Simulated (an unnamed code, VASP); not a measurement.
# Cross-check of SiC (Moissanite 3C) between VASP and the unnamed code, part 2 of 2

Aim: how closely do two programs agree when they are given the same cell, functional and k mesh? The cell is taken from a series of runs on this material, whose earlier steps may have relaxed, scaled, displaced or heated it; both programs get it as it stands.

VASP 6.6.1 and the unnamed code.

So far: The structure; VASP: zone-centre phonons, LDA.

## (3) the unnamed code: zone-centre phonons, LDA

Level of this step: the unnamed code beside VASP: Kohn-Sham DFT, plane waves, LDA (unnamed code).

The unnamed code runs on its default PAW (the set named soft_2) files.

The same cell, functional (in two slightly different forms) and mesh now go to the unnamed code, which takes its cutoff from its data sets.

File input.yaml:

```yaml
crystal:
  lattice:
    - [0.0, 2.199973777, 2.199973777]
    - [2.199973777, 0.0, 2.199973777]
    - [2.199973777, 2.199973777, 0.0]
  atoms:
    - { symbol: Si, position: [0.0, 0.0, 0.0] }
    - { symbol: C, position: [0.25, 0.25, 0.25] }
kpoints:
  mp_grid: { grid: [12, 12, 12] }
hamiltonian:
  xc: lda
scf:
  occupations: { method: fixed }
output:
  eigenvalues: true
phonons:
  method: dfpt
  dielectric: true
  rigid_motions: translations
  qmesh: [4, 4, 4]
  temperatures: { t_max: 1000, t_step: 50 }
  qpath:
    path:
      - [[0.0, 0.0, 0.0], [-0.5, -0.5, 0.0], [-0.375, -0.375, 0.25]]
      - [[-0.375, 0.0, 0.375], [0.0, 0.0, 0.0], [0.0, 0.0, 0.5], [-0.5, -0.25, 0.25], [-0.5, -0.5, 0.0]]
    npoints: 10
```

The run is started by

```
$ dft run input.yaml --threads 4 --pin off --max-ram 8192MiB --backend cpu --events-out ev --progress --plain --runs-dir out
```

Numbers of over 12 decimals in the logs are rounded to 6 here.

The program printed:

```text
Warning: phonons: the dynamical matrix that this run interpolates holds no multipole term above the dipole-dipole one, and a site of this crystal is no centre of inversion, so its interpolated transverse optical and acoustic branches and sound speeds can stay off near Gamma, and the density of states and the thermodynamics with them. What a run solves at a wave vector of phonons.qpoints, Gamma apart, where the deck admits one, is free of this, and under fd what a larger phonons.supercell samples
Engine: dft, aarch64-unknown-linux-gnu
Pseudopotentials: kind: paw
Pseudopotential: Si, paw, valence charge 4, recommended cutoff 420 eV (normal), Si.paw
Pseudopotential: C, paw, valence charge 4, recommended cutoff 420 eV (normal), C.paw
Functional definition: SPW92
  exchange = slater_x
  correlation = pw_c
Crystal: 2 atoms, lattice volume = 21.295 Å³
Basis set: ecut = 420 eV, 411 PW (Γ), exchange–correlation on 48×48×48 points (8 copies of the dense FFT grid, shifted against one another)
Bands: 8, of which v1, the nominal top of the filled ones, is band 4 counted from 1 (3 counted from 0)
Symmetry: 24 space group operations
k-points: 280 of 1728 (irreducible under 4 space group operations, time reversal used)
Non-local potential: Si, projectors of the file, l = 0: 2, l = 1: 2, l = 2: 2
Non-local potential: C, projectors of the file, l = 0: 2, l = 1: 2, l = 2: 1
PAW form: soft (Blöchl's): semilocal exchange-correlation on the pseudo side does not see the compensation charge
PAW frozen core: Si, regenerated for the run's functional, and the local potential with it (the file was generated under x = pbe(κ = 0.804, μ = 0.219515), c = pbe(β = 0.066725))
PAW frozen core: C, regenerated for the run's functional, and the local potential with it (the file was generated under x = pbe(κ = 0.804, μ = 0.219515), c = pbe(β = 0.066725))
PAW one-centre angular grid: Si, 110 points (default); XC on 64 Gauss nodes
PAW one-centre angular grid: C, 110 points (default); XC on 64 Gauss nodes
Initial density: superposition of atomic densities (neutral atoms: chi_scale 0, normalization atom), corrected by the library's trained network
Initial wavefunctions: pseudopotential atomic-orbital guess
Functional: x = slater, c = lda
SCF iter   1: F=—  HF=-852.171469 eV  |F-HF|=—  |Δ(HF+E_count)|=         —  Δρ=7.82e-3  dr2=1.43e-2  ethr=1.77e-3  ⟨swp⟩=4.5  Hψ=15850  notcnv=0  defer=512
preconditioner: auto → none  [insulator: Δε(μ)=1.259 eV  Ē_g=13.622 eV  n_scr=0 (ndim 8)  ℏωp=22.8 eV  f_vac=0.000  ε∞_Penn≈3.8]
SCF iter   2: F=—  HF=-852.167656 eV  |F-HF|=—  |Δ(HF+E_count)|=   3.81e-3  Δρ=3.69e-3  dr2=1.56e-3  ethr=1.79e-4  ⟨swp⟩=2.2  Hψ=5238  notcnv=0  defer=548
SCF iter   3: F=—  HF=-852.167232 eV  |F-HF|=—  |Δ(HF+E_count)|=   4.23e-4  Δρ=1.50e-3  dr2=1.93e-4  ethr=1.95e-5  ⟨swp⟩=2.4  Hψ=3657  notcnv=0  defer=533
SCF iter   4: F=—  HF=-852.167184 eV  |F-HF|=—  |Δ(HF+E_count)|=   4.81e-5  Δρ=2.00e-4  dr2=3.86e-6  ethr=2.42e-6  ⟨swp⟩=1.0  Hψ=2240  notcnv=0  defer=310
SCF iter   5: F=—  HF=-852.167184 eV  |F-HF|=—  |Δ(HF+E_count)|=   1.62e-7  Δρ=8.94e-6  dr2=6.33e-9  ethr=4.82e-8  ⟨swp⟩=2.0  Hψ=3276  notcnv=0
SCF iter   6: F=—  HF=-852.167184 eV  |F-HF|=—  |Δ(HF+E_count)|=   1.69e-7  Δρ=1.84e-6  dr2=3.39e-10  ethr=7.91e-11  ⟨swp⟩=2.6  Hψ=3322  notcnv=0
SCF iter   7: F=-852.167184 eV  HF=-852.167184 eV  |F-HF|=1.02e-12  |Δ(HF+E_count)|=  1.03e-10  Δρ=2.79e-7  dr2=6.25e-12  ethr=1.25e-12  ⟨swp⟩=5.9  Hψ=8798  notcnv=0
SCF 1 converged in 7 iterations: F = -852.167184 eV  dr2 = 6.25e-12
  greatest PAW one-centre occupation: 0.634 electrons in one spin orbital (limit 2), on the C atom at site 1 (counted from 0), in its partial waves of l = 0
NSCF: frozen V_eff on 1 k-points
DFPT response loops at Γ: preconditioner auto → none (the input reference at scf.mixing.eps_inf says where Resta's filter doesn't serve); β = 0.50; Broyden in place of MSR1
── the response to a field inside a basis, on 12×12×12 k-points: an SCF that follows is theirs, and a resumed run solves both again ──
Bands: 5, of which v1, the nominal top of the filled ones, is band 4 counted from 1 (3 counted from 0)
k-points: 182 of 1728 (irreducible under 6 space group operations, time reversal used)
Initial density: handed on by an earlier stage of this run
Initial wavefunctions: pseudopotential atomic-orbital guess (no wavefunctions were taken with the density)
Eigensolver: Dense (182 Hₖ)
SCF iter   1: F=—  HF=-852.169471 eV  |F-HF|=—  |Δ(HF+E_count)|=         —  Δρ=4.79e-4  dr2=7.33e-6  ethr=1.00e-1
preconditioner: auto → none  [insulator: Δε(μ)=1.497 eV  Ē_g=10.427 eV  n_scr=0 (ndim 8)  ℏωp=22.8 eV  f_vac=0.000  ε∞_Penn≈5.8]
SCF iter   2: F=—  HF=-852.169473 eV  |F-HF|=—  |Δ(HF+E_count)|=   1.57e-6  Δρ=2.33e-4  dr2=1.64e-6  ethr=9.16e-8
SCF iter   3: F=—  HF=-852.169474 eV  |F-HF|=—  |Δ(HF+E_count)|=   8.16e-7  Δρ=6.04e-5  dr2=3.79e-7  ethr=2.05e-8
SCF iter   4: F=-852.169474 eV  HF=-852.169474 eV  |F-HF|=1.75e-11  |Δ(HF+E_count)|=   6.96e-8  Δρ=4.34e-6  dr2=1.17e-9  ethr=4.74e-9
SCF 1 converged in 4 iterations: F = -852.169474 eV  dr2 = 1.17e-9
DFPT response loops at Γ: mixed as the last ones told, above
NSCF: frozen V_eff on 72 k-points
NSCF: frozen V_eff on 1872 k-points
[...]
E sigma→0 (E₀):  -852.167184 eV
Fermi energy:    8.887482 eV
--- Per-component energies (eV) ---
  E_band       = 24.778614
  E_kinetic    = 134.160303
  E_local      = -107.984482  (includes V_loc(G=0)·N_el)
  E_nonlocal   = 53.537847
  E_hartree    = 32.047735
  E_xc         = -104.180381
  E_vxc        = -108.700103  (∫ρ·V_xc dr)
  E_paw        = -577.826631  (= ΣΔE_a)
  E_vpaw       = -10.330440  (= ΣTr[D̂ρ^β])
  E_aug_tail   = 0.000013  (compensation charges beyond the density's cutoff)
  E_ewald      = -282.068752
  E_core_change = 0.147163  (= ΣΔE_core)
  E_smearing   = -0.000000  (= −TS)
  E_closure    = -0.000000  (closes the sum)
  Σ components = -852.167184   (vs F -852.167184, Δ=0.00e0)
--- Band table (eV; the first three rows and the last of 280) ---
  k-point 0: bands = ["-6.2085", "8.8875", "8.8875", "8.8875", "14.8179", "15.8931", "15.8931", "15.8931"]
  k-point 1: bands = ["-6.0752", "8.1693", "8.7925", "8.7925", "15.0590", "16.0288", "16.0648", "16.0648"]
  k-point 2: bands = ["-5.6794", "6.5527", "8.5580", "8.5580", "14.9274", "16.4052", "16.4052", "16.8898"]
  k-point 279: bands = ["-1.0122", "1.8926", "3.9985", "4.2886", "13.9847", "17.9074", "18.0187", "18.3792"]
--- Phonons (Γ-DFPT): 2 representative perturbations + reference, on 280 of 1728 k-points (Σ response iterations 6) ---
  k mesh reduced under 4 symmetry operations, with k and −k counted as one. Each operation leaves every solved perturbation unchanged. A smaller set is not considered because the run solves the response to a homogeneous field
  ASR residual: 2.508e-4 → 0.000e0 eV/Å²; symmetrization residual: 1.612e-7 eV/Å²
  ASR residual per site (eV/Å²): 2.84e-5 2.51e-4
  Γ frequencies (cm⁻¹): 0.00 0.00 0.00 754.33 754.33 754.33
  ε∞ (high-frequency dielectric tensor):
        7.056154     0.000000     0.000000
        0.000000     7.056154     0.000000
        0.000000     0.000000     7.056154
  ε⁰ (static dielectric tensor: ions relaxed, cell fixed):
       10.561586     0.000000     0.000000
        0.000000    10.561586    -0.000000
        0.000000    -0.000000    10.561586
  ε⁰ − ε∞ (ionic part):
        3.505433     0.000000     0.000000
        0.000000     3.505433    -0.000000
        0.000000    -0.000000     3.505433
  softest optical mode at Γ: 754.33 cm⁻¹; the repairs (sum rule, projections) moved no ω² at Γ by more than (2.39 cm⁻¹)²
  Born effective charges Z* (e; rows j = field, columns β = displacement):
    site 0:
         2.69486    0.00000    0.00000
        -0.00000    2.69486    0.00000
        -0.00000    0.00000    2.69486
    site 1:
        -2.69486   -0.00000   -0.00000
         0.00000   -2.69486   -0.00000
         0.00000   -0.00000   -2.69486
  Z* charge neutrality: 9.452e-4 e pre-enforcement
  solved inside a basis spanned on kpoints, on 12×12×12 k-points, its susceptibility summed on 16×16×16: ε∞ is read to err by 2.0e-2, Z* by 9.4e-3 e (field_mesh: kpoints solves on kpoints); Z* is corrected for what the basis lacks
  optical modes at Γ without the LO–TO term, one row a degenerate level:
      ω (cm⁻¹)  modes    IR ((D/Å)²/amu)
        754.33      3            59.7454
  optical modes at Γ + LO–TO along q̂ = [1.0000, 0.0000, 0.0000]:
      ω (cm⁻¹)  modes    IR ((D/Å)²/amu)
        754.33      2            39.8302
        922.87      1            19.9151
  optical modes at Γ + LO–TO along q̂ = [0.0000, 1.0000, 0.0000]:
      ω (cm⁻¹)  modes    IR ((D/Å)²/amu)
        754.33      2            39.8302
        922.87      1            19.9151
  optical modes at Γ + LO–TO along q̂ = [0.0000, 0.0000, 1.0000]:
      ω (cm⁻¹)  modes    IR ((D/Å)²/amu)
        754.33      2            39.8302
        922.87      1            19.9151
--- Phonons (arbitrary-q DFPT): 8 irreducible q on the 4×4×4 mesh ---
  q = [0.0000, 0.0000, 0.0000] (star 1, of the zone-centre solve; hermiticity 1.83e-8, symmetrization 8.07e-16): -0.00 0.00 0.00 754.33 754.33 754.33
  q = [0.0000, 0.0000, 0.2500] (star 8, 2 solved perturbations on 936 of 1728 k-point pairs; hermiticity 2.63e-8, symmetrization 7.60e-15): 195.24 195.24 385.00 737.93 737.93 877.04
  q = [0.0000, 0.0000, -0.5000] (star 4, 2 solved perturbations on 476 of 1728 k-point pairs; hermiticity 4.63e-9, symmetrization 7.14e-15): 260.80 260.80 586.70 723.63 723.63 793.57
  q = [0.0000, 0.2500, 0.2500] (star 6, 4 solved perturbations in 1608 linear systems a pass and spin channel, the states on 510 of 1728 k-point pairs; hermiticity 1.86e-8, symmetrization 6.01e-15): 269.34 269.34 384.08 734.20 734.20 880.31
  q = [0.0000, 0.2500, -0.5000] (star 24, 4 solved perturbations in 5328 linear systems a pass and spin channel, the states on 1728 of 1728 k-point pairs; hermiticity 1.13e-8, symmetrization 6.21e-16): 324.77 393.94 519.79 717.10 727.26 813.81
  q = [0.0000, 0.2500, -0.2500] (star 12, 4 solved perturbations in 2892 linear systems a pass and spin channel, the states on 936 of 1728 k-point pairs; hermiticity 1.50e-8, symmetrization 2.15e-15): 287.31 386.39 464.64 715.59 739.36 831.78
  q = [0.0000, -0.5000, -0.5000] (star 3, 4 solved perturbations in 886 linear systems a pass and spin channel, the states on 280 of 1728 k-point pairs; hermiticity 9.67e-11, symmetrization 2.04e-15): 362.22 362.22 609.69 713.62 713.62 783.31
  q = [0.2500, -0.5000, -0.2500] (star 6, 4 solved perturbations in 1544 linear systems a pass and spin channel, the states on 510 of 1728 k-point pairs; hermiticity 8.01e-9, symmetrization 3.84e-15): 391.35 453.83 512.77 697.86 724.55 807.31
  sum rule: each row above includes the acoustic sum rule's correction from the zone centre's row sums; it moved no ω² by more than (2.38 cm⁻¹)²
  mesh force constants: q→R imaginary residual 1.05e-18; ASR residual 2.508e-4 → 0.000e0 eV/Å²; symmetrization residual 1.421e-14 eV/Å²
  interpolated dispersion: 63 rows × 6 modes
  density of states and harmonic sums: on the 24×24×24 q-mesh, interpolated from the force constants of a 4×4×4 supercell (with the dipole–dipole term)
  largest difference from the sums on the solved wave vectors: F 7.12e-3 eV, S 1.12e-5 and C_V 3.96e-6 eV/K
  zero-point energy: 0.211133 eV/cell   skipped modes (ω ≤ 0): 3   left out of the sums: 3.62e-5 of the cell's modes: C_V's classical limit lies that fraction below 3 k_B per atom; for a crystal, a wire or a layer, F and S can be off by more, and a phonons.interpolated_qmesh denser along its periods is the remedy for the sampling
[key lines of the parts left out:]
SCF converged after 7 iterations
Free energy (F): -852.167184 eV
```

The job ended after 50 s (4 threads of Arm Neoverse V2, shared host; peak memory 0.98 GiB).

The column dr2 measures how far the density is from self-consistency, as an energy; F and HF (Harris–Foulkes) agree once it is small.

## (4) Differences

Known differences besides the potentials themselves: fixed occupations in the unnamed code, narrow Gaussian smearing in VASP; VASP's run holds the zone centre alone; VASP's response is taken on the typed mesh, the unnamed code refines its own for the field response alone; the cutoff is 420 eV in the unnamed code and 600 eV in VASP; VASP's log shows a relativistic correction to its local exchange, the unnamed code's none. Total energies have different zeros and are not compared.

Compared:

```
                                     quantity  unnamed  VASP  difference
                                        ε∞ xx    7.06   7.07     -0.15 %
                                        ε∞ yy    7.06   7.07     -0.15 %
                                        ε∞ zz    7.06   7.07     -0.15 %
Born charge of Si1 (mean of the diagonal) (e)    2.69   2.68       +0.02
 Born charge of C2 (mean of the diagonal) (e)   -2.69  -2.68       -0.02
                   optical mode 1 to 3 (cm⁻¹)   754.3  754.6     -0.03 %
```

Modes are paired by rising frequency, not by their patterns, so a pair may set unlike modes beside each other; they are those without the splitting of longitudinal modes.

## (5) What came out

```json
{
 "r.m.s. difference of the optical zone-centre modes, each program's sorted by frequency (zone-centre phonons, LDA)": "0.22 cm⁻¹"
}
```

The r.m.s. difference of the optical zone-centre modes, each program's sorted by frequency is 0.22 cm⁻¹ (zone-centre phonons, LDA). How closely two codes agree says nothing of how well the functional describes the real material.

[Lines on the potential files, build, host, timing and source positions are cut from VASP's logs without a mark.]

[Logs are printed without paths, hosts, clocks, repeated set-up lines and the standing remarks that a program may print on its own settings, such as how far it seeks lower states.]

[Hosts, paths, dates, database ids (printed as entryN), source tags and the programs' standing remarks are cut or masked in the printed files.]

[VASP runs that did not converge can be left out without a line of their own.]
